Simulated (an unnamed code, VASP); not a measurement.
# Cross-check of H4C between VASP and the unnamed code, part 2 of 3

Aim: how closely do two programs agree when they are given the same cell, functional and k mesh? The cell is taken from a series of runs on this material, whose earlier steps may have relaxed, scaled, displaced or heated it; both programs get it as it stands.

VASP 6.6.1 and the unnamed code.

So far: The starting structure; VASP: zone-centre phonons, LDA.

## (2) VASP: zone-centre phonons, LDA (continued)

Level of this step: LDA; plane waves and PAW (H, C) (VASP).

From OUTCAR (step 2):

```text
ion  position               nearest neighbor table
   1  0.000  0.000  0.701-   5 1.10
   2  0.701  0.000  0.000-   5 1.10
   3  0.000  0.701  0.000-   5 1.10
   4  0.299  0.299  0.299-   5 1.10
   5  0.000  0.000  0.000-   1 1.10   2 1.10   3 1.10   4 1.10

  LATTYP: Found a body centered cubic cell.
 ALAT       =     4.2519569466

 Subroutine GETGRP returns: Found 24 space group operations
 (whereof 24 operations were pure point group operations)

The static configuration has the point symmetry T_d .

 Found     29 irreducible k-points:

   k-points           NKPTS =     29   k-points in BZ     NKDIM =     29   number of bands    NBANDS=     10

   dimension x,y,z NGX =    30 NGY =   30 NGZ =   30
   dimension x,y,z NGXF=    60 NGYF=   60 NGZF=   60

   ENCUT  =  600.0 eV  44.10 Ry    6.64 a.u.   7.35  7.35  7.35*2*pi/ulx,y,z

   NELECT =       8.0000    total number of electrons

 k-points in reciprocal lattice and weights: Automatic mesh
   0.00000000  0.00000000  0.00000000       0.002
   0.12500000  0.00000000  0.00000000       0.023
   0.25000000  0.00000000  0.00000000       0.023
   0.37500000  0.00000000  0.00000000       0.023
   0.50000000  0.00000000  0.00000000       0.012
   0.12500000  0.12500000  0.00000000       0.047
   0.25000000  0.12500000  0.00000000       0.094
   0.37500000  0.12500000  0.00000000       0.094
   0.25000000  0.25000000  0.00000000       0.047
[...]
0.50000000  0.50000000  0.37500000       0.023
   0.50000000  0.50000000  0.50000000       0.002

 average (electrostatic) potential at core
       1 -37.8048       2 -37.8048       3 -37.8048       4 -37.8048       5 -58.9093

  Total       -0.0101238     -0.0101238     -0.0101238      0.0000000     -0.0000000      0.0000000
  in kB       -0.4220033     -0.4220033     -0.4220033      0.0000000     -0.0000000      0.0000000
  external PRESSURE =      -0.4220033 kB  Pullay stress =       0.0000000 kB

  energy-cutoff  :      600.00
  volume of cell :       38.44
      direct lattice vectors                 reciprocal lattice vectors
    -2.125978473  2.125978473  2.125978473     0.000000000  0.235185824  0.235185824
     2.125978473 -2.125978473  2.125978473     0.235185824  0.000000000  0.235185824
     2.125978473  2.125978473 -2.125978473     0.235185824  0.235185824  0.000000000

 POSITION                                       TOTAL-FORCE (eV/Angst)
 -----------------------------------------------------------------------------------
[...]
2    -0.03776     0.06505    -0.03776
    3    -0.03776    -0.03776     0.06505
 ion    5
    1    -0.26021     0.00000    -0.00000
    2     0.00000    -0.26021     0.00000
    3    -0.00000     0.00000    -0.26021

 Eigenvectors and eigenvalues of the dynamical matrix
 ----------------------------------------------------

   1 f  =   91.926875 THz   577.593592 2PiTHz 3066.350496 cm-1   380.178837 meV
             X         Y         Z           dx          dy          dz
      1.490795  1.490795 -1.490795    -0.362334   -0.351607    0.370461
     -1.490795  1.490795  1.490795     0.155417   -0.128435   -0.147290
      1.490795 -1.490795  1.490795     0.155417   -0.128435    0.147290
      0.635184  0.635184  0.635184    -0.362334   -0.351607   -0.370461
      0.000000  0.000000  0.000000     0.119410    0.277026   -0.000000

   2 f  =   91.926875 THz   577.593592 2PiTHz 3066.350496 cm-1   380.178837 meV
             X         Y         Z           dx          dy          dz
      1.490795  1.490795 -1.490795    -0.128435   -0.155417    0.147290
     -1.490795  1.490795  1.490795    -0.351607    0.362334    0.370461
      1.490795 -1.490795  1.490795    -0.351607    0.362334   -0.370461
      0.635184  0.635184  0.635184    -0.128435   -0.155417   -0.147290
      0.000000  0.000000  0.000000     0.277026   -0.119410    0.000000

   3 f  =   91.926875 THz   577.593592 2PiTHz 3066.350496 cm-1   380.178837 meV
             X         Y         Z           dx          dy          dz
      1.490795  1.490795 -1.490795    -0.281900   -0.281900    0.261369
     -1.490795  1.490795  1.490795    -0.281900    0.281900    0.261369
      1.490795 -1.490795  1.490795     0.281900   -0.281900    0.261369
      0.635184  0.635184  0.635184     0.281900    0.281900    0.261369
      0.000000  0.000000  0.000000    -0.000000   -0.000000   -0.301666

   4 f  =   87.758445 THz   551.402575 2PiTHz 2927.306643 cm-1   362.939604 meV
             X         Y         Z           dx          dy          dz
      1.490795  1.490795 -1.490795    -0.288675   -0.288675    0.288675
     -1.490795  1.490795  1.490795     0.288675   -0.288675   -0.288675
      1.490795 -1.490795  1.490795    -0.288675    0.288675   -0.288675
      0.635184  0.635184  0.635184     0.288675    0.288675    0.288675
      0.000000  0.000000  0.000000     0.000000   -0.000000    0.000000

   5 f  =   43.125989 THz   270.968582 2PiTHz 1438.528157 cm-1   178.354680 meV
             X         Y         Z           dx          dy          dz
      1.490795  1.490795 -1.490795    -0.378482    0.056713   -0.321769
     -1.490795  1.490795  1.490795     0.378482    0.056713    0.321769
      1.490795 -1.490795  1.490795    -0.378482   -0.056713    0.321769
      0.635184  0.635184  0.635184     0.378482   -0.056713   -0.321769
      0.000000  0.000000  0.000000     0.000000   -0.000000    0.000000

   6 f  =   43.125989 THz   270.968582 2PiTHz 1438.528157 cm-1   178.354680 meV
             X         Y         Z           dx          dy          dz
      1.490795  1.490795 -1.490795     0.153030   -0.404290   -0.251260
     -1.490795  1.490795  1.490795    -0.153030   -0.404290    0.251260
      1.490795 -1.490795  1.490795     0.153030    0.404290    0.251260
      0.635184  0.635184  0.635184    -0.153030    0.404290   -0.251260
      0.000000  0.000000  0.000000     0.000000    0.000000   -0.000000

   7 f  =   37.087328 THz   233.026552 2PiTHz 1237.100090 cm-1   153.380794 meV
             X         Y         Z           dx          dy          dz
      1.490795  1.490795 -1.490795    -0.429579    0.210190   -0.254330
     -1.490795  1.490795  1.490795    -0.338944   -0.063516   -0.344965
      1.490795 -1.490795  1.490795    -0.214592   -0.187868    0.143728
      0.635184  0.635184  0.635184    -0.305227    0.334542    0.053093
      0.000000  0.000000  0.000000     0.371665   -0.084626    0.116107

   8 f  =   37.087328 THz   233.026552 2PiTHz 1237.100090 cm-1   153.380794 meV
             X         Y         Z           dx          dy          dz
      1.490795  1.490795 -1.490795    -0.124789    0.308256    0.274199
     -1.490795  1.490795  1.490795     0.292240    0.366615   -0.142830
      1.490795 -1.490795  1.490795     0.264355    0.394500    0.187955
      0.635184  0.635184  0.635184    -0.152673    0.280371   -0.229074
      0.000000  0.000000  0.000000    -0.080525   -0.389377   -0.026036

   9 f  =   37.087328 THz   233.026552 2PiTHz 1237.100090 cm-1   153.380794 meV
             X         Y         Z           dx          dy          dz
      1.490795  1.490795 -1.490795     0.100971    0.266654    0.265400
     -1.490795  1.490795  1.490795     0.100092   -0.268076    0.266279
      1.490795 -1.490795  1.490795    -0.307201    0.139217    0.392837
      0.635184  0.635184  0.635184    -0.306322   -0.140639    0.393716
      0.000000  0.000000  0.000000     0.118987    0.000821   -0.380287

  10 f  =    5.959839 THz    37.446773 2PiTHz  198.798830 cm-1    24.647902 meV
             X         Y         Z           dx          dy          dz
      1.490795  1.490795 -1.490795     0.094439    0.352821    0.447260
     -1.490795  1.490795  1.490795    -0.130789   -0.352821    0.222032
      1.490795 -1.490795  1.490795    -0.094439   -0.316471   -0.222032
      0.635184  0.635184  0.635184     0.130789    0.316471   -0.447260
      0.000000  0.000000  0.000000    -0.000000    0.000000    0.000000

  11 f  =    5.959839 THz    37.446773 2PiTHz  198.798830 cm-1    24.647902 meV
             X         Y         Z           dx          dy          dz
      1.490795  1.490795 -1.490795     0.384724   -0.343856    0.040868
     -1.490795  1.490795  1.490795     0.319150    0.343856   -0.024706
      1.490795 -1.490795  1.490795    -0.384724   -0.360018    0.024706
      0.635184  0.635184  0.635184    -0.319150    0.360018   -0.040868
      0.000000  0.000000  0.000000    -0.000000    0.000000    0.000000

  12 f  =    5.959839 THz    37.446773 2PiTHz  198.798830 cm-1    24.647902 meV
             X         Y         Z           dx          dy          dz
      1.490795  1.490795 -1.490795    -0.305072    0.085325   -0.219747
     -1.490795  1.490795  1.490795     0.361991   -0.085325    0.447316
      1.490795 -1.490795  1.490795     0.305072   -0.142244   -0.447316
      0.635184  0.635184  0.635184    -0.361991    0.142244    0.219747
      0.000000  0.000000  0.000000    -0.000000   -0.000000    0.000000

  13 f/i=    0.002665 THz     0.016746 2PiTHz    0.088902 cm-1     0.011022 meV
             X         Y         Z           dx          dy          dz
      1.490795  1.490795 -1.490795    -0.056610    0.243346    0.004364
     -1.490795  1.490795  1.490795    -0.056640    0.243354    0.004395
      1.490795 -1.490795  1.490795    -0.056639    0.243353    0.004357
      0.635184  0.635184  0.635184    -0.056609    0.243347    0.004388
      0.000000  0.000000  0.000000    -0.196269    0.843487    0.015168

  14 f/i=    0.002665 THz     0.016746 2PiTHz    0.088902 cm-1     0.011022 meV
             X         Y         Z           dx          dy          dz
      1.490795  1.490795 -1.490795     0.243291    0.056477    0.008196
     -1.490795  1.490795  1.490795     0.243284    0.056448    0.008203
      1.490795 -1.490795  1.490795     0.243285    0.056447    0.008226
      0.635184  0.635184  0.635184     0.243292    0.056478    0.008233
      0.000000  0.000000  0.000000     0.843273    0.195707    0.028472

  15 f/i=    0.002665 THz     0.016746 2PiTHz    0.088902 cm-1     0.011022 meV
             X         Y         Z           dx          dy          dz
      1.490795  1.490795 -1.490795    -0.007027   -0.006138    0.249717
     -1.490795  1.490795  1.490795    -0.007026   -0.006106    0.249716
      1.490795 -1.490795  1.490795    -0.006995   -0.006137    0.249716
      0.635184  0.635184  0.635184    -0.006995   -0.006107    0.249715
      0.000000  0.000000  0.000000    -0.024300   -0.021219    0.865552

 MACROSCOPIC STATIC DIELECTRIC TENSOR IONIC CONTRIBUTION
 ------------------------------------------------------
           0.028402     0.000000     0.000000
           0.000000     0.028402    -0.000000
           0.000000    -0.000000     0.028402
 ------------------------------------------------------

 ELASTIC MODULI CONTR FROM IONIC RELAXATION (kBar)
 Direction    XX          YY          ZZ          XY          YZ          ZX
 --------------------------------------------------------------------------------
 XX       -1040.5027   -500.2096   -500.2096     -0.0000     -0.0000      0.0000
 YY        -500.2096  -1040.5027   -500.2096     -0.0000     -0.0000      0.0000
 ZZ        -500.2096   -500.2096  -1040.5027     -0.0000     -0.0000     -0.0000
 XY          -0.0000     -0.0000     -0.0000   -770.7424     -0.0000     -0.0000
 YZ          -0.0000     -0.0000     -0.0000      0.0000   -770.7424     -0.0000
 ZX          -0.0000     -0.0000      0.0000     -0.0000      0.0000   -770.7424
 --------------------------------------------------------------------------------

 PIEZOELECTRIC TENSOR IONIC CONTR  for field in x, y, z        (C/m^2)
          XX          YY          ZZ          XY          YZ          ZX
  --------------------------------------------------------------------------------
  x    -0.00000     0.00000    -0.00000    -0.00000     0.04019    -0.00000
  y     0.00000     0.00000     0.00000    -0.00000    -0.00000     0.04019
  z    -0.00000    -0.00000    -0.00000     0.04019     0.00000    -0.00000
```

[end of part 2 of 3]

[Lines on the potential files, build, host, timing and source positions are cut from VASP's logs without a mark.]

[Logs are printed without paths, hosts, clocks, repeated set-up lines and the standing remarks that a program may print on its own settings, such as how far it seeks lower states.]

[Hosts, paths, dates, database ids (printed as entryN), source tags and the programs' standing remarks are cut or masked in the printed files.]

[VASP runs that did not converge can be left out without a line of their own.]
